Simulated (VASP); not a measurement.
# Ge2Mo (I4/mmm) in VASP: a series of runs

Ge2Mo is run at these levels: PBEsol; tasks: single point.

Everything below comes from runs of VASP 6.6.1. Logs are shortened: lines on timing, memory, paths and dates and some standing lists are left out, and cuts for length are marked.

## 1. The cell of the first run

It takes space group I4/mmm (No. 139, tetragonal). The conventional cell has a = 3.297 Å, b = 3.297 Å, c = 8.188 Å, α = 90.00°, β = 90.00°, γ = 90.00°. Within 3.5 Å of Ge (site symmetry 4mm) lie 9 Ge at 2.66 to 3.30 Å and 5 Mo at 2.68 to 2.77 Å. Mo (site symmetry 4/mmm) has 10 Ge at 2.68 to 2.77 Å and 4 Mo at 3.30 Å within 3.5 Å.

## 2. Single point, PBEsol

INCAR reads:

```
ALGO = Normal
EDIFF = 1E-6
ENCUT = 520
GGA = PS
ISIF = 2
ISMEAR = -1
LASPH = True
LCHARG = False
LREAL = False
LWAVE = False
NBANDS = 28
NELM = 80
PREC = Accurate
SIGMA = 0.05
```

KPOINTS reads:

```
k-points
0
Gamma
  15 15 15
```

POSCAR reads:

```
Ge2Mo
1.0
   -1.6484917044      1.6484917044      4.0940500616
    1.6484917044     -1.6484917044      4.0940500616
    1.6484917044      1.6484917044     -4.0940500616
Ge Mo
2 1
Direct
    0.6621530262      0.6621530262      0.0000000000
    0.3378469738      0.3378469738      0.0000000000
    0.0000000000      0.0000000000      0.0000000000
```

Potentials or basis: VASP PAW PBE potentials, release 64 (Ge_d, Mo_sv).

Command:

```
$ cat potpaw_PBE.64/Ge_d/POTCAR potpaw_PBE.64/Mo_sv/POTCAR > POTCAR
$ mpirun -np 1 vasp_std > vasp.out
```

OUTCAR:

```text
EDIFF = 1E-6
   ENCUT = 520
   GGA = PS
   ISIF = 2
   ISMEAR = -1
   LASPH = True
   LREAL = False
   NELM = 80
   PREC = Accurate

 ion  position               nearest neighbor table
   1  0.662  0.662  0.000-   2 2.66   3 2.68   3 2.68   3 2.68   3 2.68   2 2.74   2 2.74   2 2.74
                             2 2.74   3 2.77
   2  0.338  0.338  0.000-   1 2.66   3 2.68   3 2.68   3 2.68   3 2.68   1 2.74   1 2.74   1 2.74
                             1 2.74   3 2.77
   3  0.000  0.000  0.000-   1 2.68   1 2.68   1 2.68   2 2.68   1 2.68   2 2.68   2 2.68   2 2.68
                             1 2.77   2 2.77

  LATTYP: Found a body centered tetragonal cell.
 ALAT       =     3.2969834088
 C/A-ratio  =     2.4835126866

  Lattice vectors:

 A1 = (  -1.6484917044,   1.6484917044,   4.0940500616)
 A2 = (   1.6484917044,  -1.6484917044,   4.0940500616)
 A3 = (   1.6484917044,   1.6484917044,  -4.0940500616)

Analysis of symmetry for initial positions (statically):
=====================================================================
 Subroutine PRICEL returns:
 Original cell was already a primitive cell.

 Routine SETGRP: Setting up the symmetry group for a
 body centered tetragonal supercell.

 Subroutine GETGRP returns: Found 16 space group operations
 (whereof 16 operations were pure point group operations)
 out of a pool of 16 trial point group operations.

The static configuration has the point symmetry D_4h.

Analysis of symmetry for dynamics (positions and initial velocities):
=====================================================================
 Subroutine PRICEL returns:
 Original cell was already a primitive cell.

 Routine SETGRP: Setting up the symmetry group for a
 body centered tetragonal supercell.

 Subroutine GETGRP returns: Found 16 space group operations
 (whereof 16 operations were pure point group operations)
 out of a pool of 16 trial point group operations.

The dynamic configuration has the point symmetry D_4h.

 Subroutine INISYM returns: Found 16 space group operations
 (whereof 16 operations are pure point group operations),
 and found     1 'primitive' translations

----------------------------------------------------------------------------------------

                                     Primitive cell

  volume of cell :      44.5027

  direct lattice vectors                    reciprocal lattice vectors
    -1.648491704  1.648491704  4.094050062     0.000000000  0.303307562  0.122128453
     1.648491704 -1.648491704  4.094050062     0.303307562  0.000000000  0.122128453
     1.648491704  1.648491704 -4.094050062     0.303307562  0.303307562  0.000000000

  length of vectors
     4.711294483  4.711294483  4.711294483     0.326972225  0.326972225  0.428941668

  position of ions in fractional coordinates (direct lattice)
     0.662153026  0.662153026  0.000000000
     0.337846974  0.337846974  0.000000000
     0.000000000  0.000000000  0.000000000

  ion indices of the primitive-cell ions
   primitive index   ion index
                 1           1
                 2           2
                 3           3

----------------------------------------------------------------------------------------

 KPOINTS: k-points

Automatic generation of k-mesh.
 Grid dimensions read from file:
 generate k-points for:   15   15   15

 Generating k-lattice:

  Cartesian coordinates                     Fractional coordinates (reciprocal lattice)
     0.000000000  0.020220504  0.008141897     0.066666667 -0.000000000  0.000000000
     0.020220504  0.000000000  0.008141897    -0.000000000  0.066666667  0.000000000
     0.020220504  0.020220504  0.000000000     0.000000000  0.000000000  0.066666667

  Length of vectors
     0.021798148  0.021798148  0.028596111

  Shift w.r.t. Gamma in fractional coordinates (k-lattice)
     0.000000000  0.000000000  0.000000000

 Subroutine IBZKPT returns following result:
 ===========================================

 Found    288 irreducible k-points:

 Following reciprocal coordinates:
            Coordinates               Weight
  0.000000  0.000000  0.000000      1.000000
  0.066667 -0.000000  0.000000      8.000000
  0.133333  0.000000 -0.000000      8.000000
  0.200000  0.000000 -0.000000      8.000000
  0.266667  0.000000 -0.000000      8.000000
  0.333333 -0.000000  0.000000      8.000000
[... 16 lines left out ...]
  0.133333  0.133333 -0.000000      8.000000
  0.200000  0.133333  0.000000     16.000000
 [... further k-points ...]
   k-points           NKPTS =    288   k-points in BZ     NKDIM =    288   number of bands    NBANDS=     28
   number of dos      NEDOS =    301   number of ions     NIONS =      3
   total plane-waves  NPLWV =  46656
   dimension x,y,z NGX =    36 NGY =   36 NGZ =   36
   dimension x,y,z NGXF=    72 NGYF=   72 NGZF=   72
   ions per type =               2   1
   NGX,Y,Z   is equivalent  to a cutoff of  12.70, 12.70, 12.70 a.u.
   NGXF,Y,Z  is equivalent  to a cutoff of  25.41, 25.41, 25.41 a.u.
 SYSTEM =  unknown system
   PREC   = accura    normal or accurate (medium, high low for compatibility)
   ISTART =      0    job   : 0-new  1-cont  2-samecut
   ICHARG =      2    charge: 1-file 2-atom 10-const
   ISPIN  =      1    spin polarized calculation?
   LNONCOLLINEAR =      F non collinear calculations
   LSORBIT =      F    spin-orbit coupling
   LASPH  =      T    aspherical Exc in radial PAW
   ENCUT  =  520.0 eV  38.22 Ry    6.18 a.u.   8.76  8.76  8.76*2*pi/ulx,y,z
   NELM   =     80;   NELMIN=  2; NELMDL= -5     # of ELM steps
   EDIFF  = 0.1E-05   stopping-criterion for ELM
   LREAL  =      F    real-space projection
   EDIFFG = 0.1E-04   stopping-criterion for IOM
   NSW    =      0    number of steps for IOM
   IBRION =     -1    ionic relax: 0-MD 1-quasi-New 2-CG
   NFREE  =      0    steps in history (QN), initial steepest desc. (CG)
   ISIF   =      2    stress and relaxation
   ISYM   =      2    0-nonsym 1-usesym 2-fastsym
   POTIM  = 0.5000    time-step for ionic-motion
   TEBEG  =    0.0;   TEEND  =   0.0 temperature during run
   PSTRESS=    0.0 pullay stress
   NELECT =      42.0000    total number of electrons
   NUPDOWN=      -1.0000    fix difference up-down
   EMIN   =  10.00;   EMAX   =-10.00  energy-range for DOS
   EFERMI =   0.00;   METHOD = LEGACY
   ISMEAR =    -1;   SIGMA  =   0.05  broadening in eV -4-tet -1-fermi 0-gaus
   EFERMI_NEDOS =   21; number of points for ismear=-14 and -15
   IALGO  =     38    algorithm
   IMIX   =      4    mixing-type and parameters
     AMIX     =   0.40;   BMIX     =  1.00
     AMIX_MAG =   1.60;   BMIX_MAG =  1.00
  volume/ion in A,a.u.               =      14.83       100.11
  Fermi-wavevector in a.u.,A,eV,Ry     =   1.605816  3.034552 35.084583  2.578644
  Thomas-Fermi vector in A             =   2.702102
   LORBIT       =      0    0 simple, 1 ext, 2 COOP (PROOUT), +10 PAW based schemes
   GGA     = PS    functional components
   LHFCALC =     F    Hartree Fock is set to
   AEXX    =    0.0000 exact exchange contribution
   IVDW    =     0    specifies the selected vdW correction
   LEPSILON=     F    determine dielectric tensor
   LRPA    =     F    only Hartree local field effects (RPA)
 non-spin polarized calculation
  energy-cutoff  :      520.00
  volume of cell :       44.50
 maximum number of plane-waves:      1215
   NGX = 17   NGY = 17   NGZ = 17

 number of electron      41.9999995 magnetization

 Free energy of the ion-electron system (eV)
  ---------------------------------------------------
  ext. energy  EPLUGINS =         0.00000000
  ---------------------------------------------------
  free energy    TOTEN  =       -22.35908975 eV

  energy without entropy =      -22.35345989  energy(sigma->0) =      -22.35627482

 E-fermi :  10.5403     XC(G=0): -13.0821

 val. band max:       10.5360078355   @ k =  -0.2667  -0.2667   0.2000
 cond. band min:      10.5459610572   @ k =  -0.0667   0.0667   0.0000
 fundamental gap:      0.0099532217
 Fermi energy:        10.5403395929

 k-point     1 :       0.0000    0.0000    0.0000
  band No.  band energies     occupation
      1     -50.1884      2.00000
      2     -24.3434      2.00000
      3     -24.2945      2.00000
      4     -24.2945      2.00000
      5     -14.0638      2.00000
      6     -14.0636      2.00000
[... 20 lines left out ...]
     27      15.5014      0.00000
     28      15.6406      0.00000

 k-point     2 :       0.0667   -0.0000    0.0000
  band No.  band energies     occupation
      1     -50.1879      2.00000
      2     -24.3427      2.00000
      3     -24.3027      2.00000
      4     -24.2938      2.00000
      5     -14.0642      2.00000
      6     -14.0621      2.00000
[... 20 lines left out ...]
     27      15.5835      0.00000
     28      16.5412      0.00000

 k-point     3 :       0.1333    0.0000   -0.0000
  band No.  band energies     occupation
      1     -50.1863      2.00000
      2     -24.3406      2.00000
      3     -24.3258      2.00000
      4     -24.2917      2.00000
      5     -14.0654      2.00000
      6     -14.0585      2.00000
[... 20 lines left out ...]
     27      15.9506      0.00000
     28      17.9150      0.00000

 k-point     4 :       0.2000    0.0000   -0.0000
  band No.  band energies     occupation
      1     -50.1841      2.00000
      2     -24.3598      2.00000
      3     -24.3374      2.00000
      4     -24.2886      2.00000
      5     -14.0681      2.00000
      6     -14.0577      2.00000
[... 578 lines left out ...]
     27      16.2166      0.00000
     28      16.7405      0.00000

 k-point    23 :       0.1333    0.1333   -0.0000
  band No.  band energies     occupation
      1     -50.1843      2.00000
      2     -24.3387      2.00000
      3     -24.3241      2.00000
      4     -24.3212      2.00000
      5     -14.0722      2.00000
      6     -14.0553      2.00000
[... 20 lines left out ...]
     27      17.4290      0.00000
     28      18.7052      0.00000

 k-point    24 :       0.2000    0.1333    0.0000
  band No.  band energies     occupation
      1     -50.1821      2.00000
      2     -24.3565      2.00000
      3     -24.3356      2.00000
      4     -24.3192      2.00000
      5     -14.0780      2.00000
      6     -14.0621      2.00000
[... 20 lines left out ...]
     27      17.8001      0.00000
     28      19.7911      0.00000

 [... further k-points ...]

------------------------ aborting loop because EDIFF is reached ----------------------------------------

  FORCE on cell =-STRESS in cart. coord.  units (eV):
  Direction    XX          YY          ZZ          XY          YZ          ZX
  --------------------------------------------------------------------------------------
  -------------------------------------------------------------------------------------
  Total        0.0790116      0.0790116      0.0804878      0.0000000      0.0000000      0.0000000
  in kB        2.8445593      2.8445593      2.8977041      0.0000000      0.0000000      0.0000000
  external PRESSURE =       2.8622742 kB  Pullay stress =       0.0000000 kB

 VOLUME and BASIS-vectors are now :
 -----------------------------------------------------------------------------
  energy-cutoff  :      520.00
  volume of cell :       44.50
      direct lattice vectors                 reciprocal lattice vectors
    -1.648491704  1.648491704  4.094050062     0.000000000  0.303307562  0.122128453
     1.648491704 -1.648491704  4.094050062     0.303307562  0.000000000  0.122128453
     1.648491704  1.648491704 -4.094050062     0.303307562  0.303307562  0.000000000

 POSITION                                       TOTAL-FORCE (eV/Angst)
 -----------------------------------------------------------------------------------
      0.00000      0.00000      5.42178        -0.000000     -0.000000      0.005578
      0.00000      0.00000      2.76632        -0.000000     -0.000000     -0.005578
      0.00000      0.00000      0.00000         0.000000      0.000000      0.000000
 -----------------------------------------------------------------------------------
    total drift:                                0.000000      0.000000      0.000000

  FREE ENERGIE OF THE ION-ELECTRON SYSTEM (eV)
  ---------------------------------------------------
  free  energy   TOTEN  =       -22.3590897483 eV

  energy  without entropy=      -22.3534598918  energy(sigma->0) =      -22.35627482
```

Run time: 8 min. Hardware: 1 thread of Oxide Virtual Turin-like, shared host; peak memory 0.41 GiB.

What came out:

* Free energy: -22.3591 eV
* Pressure: 0.3 GPa
* Largest force: 0.006 eV/Å
* Band gap on the k mesh: zero (band 21 reaches 11.01 eV, above the bottom of band 22 at 10.21 eV)

Forces in eV/Å, atoms in the order of the input:
```
Ge   0.000  0.000  0.006
Ge   0.000  0.000 -0.006
Mo   0.000  0.000  0.000
```

Caveat: the PAW data sets were made with another functional, which shifts forces and pressure a little.

## 3. Single point, PBEsol

INCAR reads:

```
SYSTEM = Ge2Mo
ALGO = Normal
EDIFF = 1E-6
ENCUT = 520
GGA = PS
ISIF = 2
ISMEAR = -1
LASPH = .TRUE.
LCHARG = .FALSE.
LREAL = .FALSE.
LWAVE = .FALSE.
NBANDS = 28
NELM = 60
PREC = Accurate
SIGMA = 0.05
```

KPOINTS reads:

```
k-points
0
G
  15 15 15
  0 0 0
```

POSCAR is that of step 2.

Potentials or basis: VASP PAW PBE potentials, release 64 (Ge_d, Mo_sv).

Command:

```
$ cat potpaw_PBE.64/Ge_d/POTCAR potpaw_PBE.64/Mo_sv/POTCAR > POTCAR
$ mpirun -np 1 vasp_std > vasp.out
```

Wall time 7 min (1 thread of Oxide Virtual Turin-like, shared host); peak memory 0.41 GiB.

The run converged. Its results:

| Property | Result |
| --- | --- |
| Free energy | -22.3591 eV |
| Pressure | 0.3 GPa |
| Largest force | 0.006 eV/Å |
| Band gap on the k mesh | zero (band 21 reaches 11.01 eV, above the bottom of band 22 at 10.21 eV) |

Forces on the atoms (eV/Å):
```
Ge   0.000  0.000  0.006
Ge   0.000  0.000 -0.006
Mo   0.000  0.000  0.000
```

Levels at points of the mesh, in eV from the Fermi level:
```
           k point  band 17  band 18  band 19  band 20  band 21  band 22  band 23  band 24  band 25  band 26
(0.00, 0.00, 0.00)    -4.69    -2.68    -2.34    -2.34     0.45     2.88     3.62     3.74     3.74     4.96
```

Caveat: the PAW data sets were made with another functional, which shifts forces and pressure a little.
